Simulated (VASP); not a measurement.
## MgO (Periclase): kohn-Sham gap at PBE against volume ratio, fitted and tested on a withheld row

The database entry behind the starting cell differs from later determinations by our own check (about 0.1 % long), so it need not match the best structure at ambient conditions.

System: MgO (Periclase), 1 Mg and 1 O in the cell, space group Fm-3m. From the study “MgO (Periclase): quasiparticle gap under strain”.

Method: GW series: G0W0 on PBE; plane waves and PAW (VASP 6.6.1). A straight line through gap against the logarithm of the volume has a slope of -12.22 eV for G0W0 and -9.68 eV for PBE, which is 21 % shallower; it misses the G0W0 points by up to 13 meV. A parabola through the other points puts the gap at ratio 1.03 at 6.848 eV, against 6.854 eV computed; left out in turn, the inner points are missed by up to 6 meV.

The table, with one value held back:

| volume ratio | Kohn-Sham gap at PBE (eV) |
| --- | --- |
| 0.94 | 5.310 |
| 0.97 | 4.985 |
| 1 | 4.691 |
| 1.03 | ? |
| 1.06 | 4.145 |

Q: Choose a law, fit it, and give the withheld kohn-Sham gap at PBE (volume ratio = 1.03).

**Law.** While the same band edges bound the gap, it moves smoothly with the deformation; a parabola in u = ln(V/1) holds the slope and its change. In symbols, E_g = c0 + c1 u + c2 u², with kohn-Sham gap at PBE in eV.

**Fit.** Least squares on 4 rows gives c0 = 4.68849, c1 = -9.662 and c2 = 5.87359.

| volume ratio | u | computed | fit | computed − fit |
| --- | --- | --- | --- | --- |
| 0.94 | -0.061875 | 5.310 | 5.3088 | 0.0012 |
| 0.97 | -0.030459 | 4.985 | 4.9882 | -0.0032 |
| 1 | 0 | 4.691 | 4.6885 | 0.0025 |
| 1.06 | 0.058269 | 4.145 | 4.1454 | -0.0004 |

The slope at u = 0 is -9.66 eV per unit of ln V, the volume deformation potential of the gap.

**Prediction.** At volume ratio = 1.03, u = 0.029559, so the law predicts 4.4080 eV. The computed value is 4.409 eV, 0.0010 above the prediction (under 0.1 % of it). The row lies between fitted rows, so this is an interpolation.

Measured cost of this study's runs, whether or not they are used above (VASP, PBE, MgO, 2 atoms, k-mesh 8×8×8, cutoff 440 eV), all on 8 MPI ranks of AMD EPYC 9R14 (Zen 4), shared host:

| run | bands | screening cutoff | runs | wall time |
| --- | --- | --- | --- | --- |
| SCF and bands | – | – | 1 | 3.6 s |
| empty bands | – | – | 5 | 2.8 to 4 s each |
| G0W0 | 80 | 150 eV | 5 | 1.9 to 2.7 min each |
| SCF | – | – | 4 | 1.6 to 2.2 s each |

Each time is that of one step. Some steps read the files of earlier runs, which need not all be listed here.

[Hosts, paths, dates, database ids (printed as entryN), source tags and the programs' standing remarks are cut or masked in the printed files.]

[Pressures printed for these runs are not shown converged in the cutoff: they can be off by several GPa and have the wrong sign.]

[In band tables of VASP the shares of atoms and orbitals are scaled to a sum of 1 inside the atoms' spheres.]
